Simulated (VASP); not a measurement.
Here is a VASP 6.6.1 calculation.

The input INCAR:

```
PREC = Accurate
ENCUT = 520
EDIFF = 1E-6
ISMEAR = 0
SIGMA = 0.1
LREAL = F
LASPH = T
NELM = 150
ALGO = Normal
ISIF = 2
LWAVE = F
LCHARG = F
ISPIN = 2
MAGMOM = 0 0
LORBIT = 11
GGA = PE
NBANDS = 20
```

The input KPOINTS:

```
Automatic mesh
0
Gamma
  8 8 8
```

Contents of POSCAR:

```
SnAs
1.0
    0.0000000000      2.8405000000      2.8405000000
    2.8405000000      0.0000000000      2.8405000000
    2.8405000000      2.8405000000      0.0000000000
Sn As
1 1
Direct
    0.0000000000      0.0000000000      0.0000000000
    0.5000000000      0.5000000000      0.5000000000
```

Potentials or basis: VASP PAW PBE potentials, release 64 (Sn_d, As).

Run with:

```sh
$ cat potpaw_PBE.64/Sn_d/POTCAR potpaw_PBE.64/As/POTCAR > POTCAR
$ mpirun -np 1 vasp_std > vasp.out
```

Predict the pressure.

4.9 GPa.

What does it give for the net moment?

0.00 μB per cell.

The PBE single point behind this (2 atoms in its input) took 32 s on one MPI rank of Intel Xeon Platinum 8488C (Sapphire Rapids). The host was shared with other jobs.
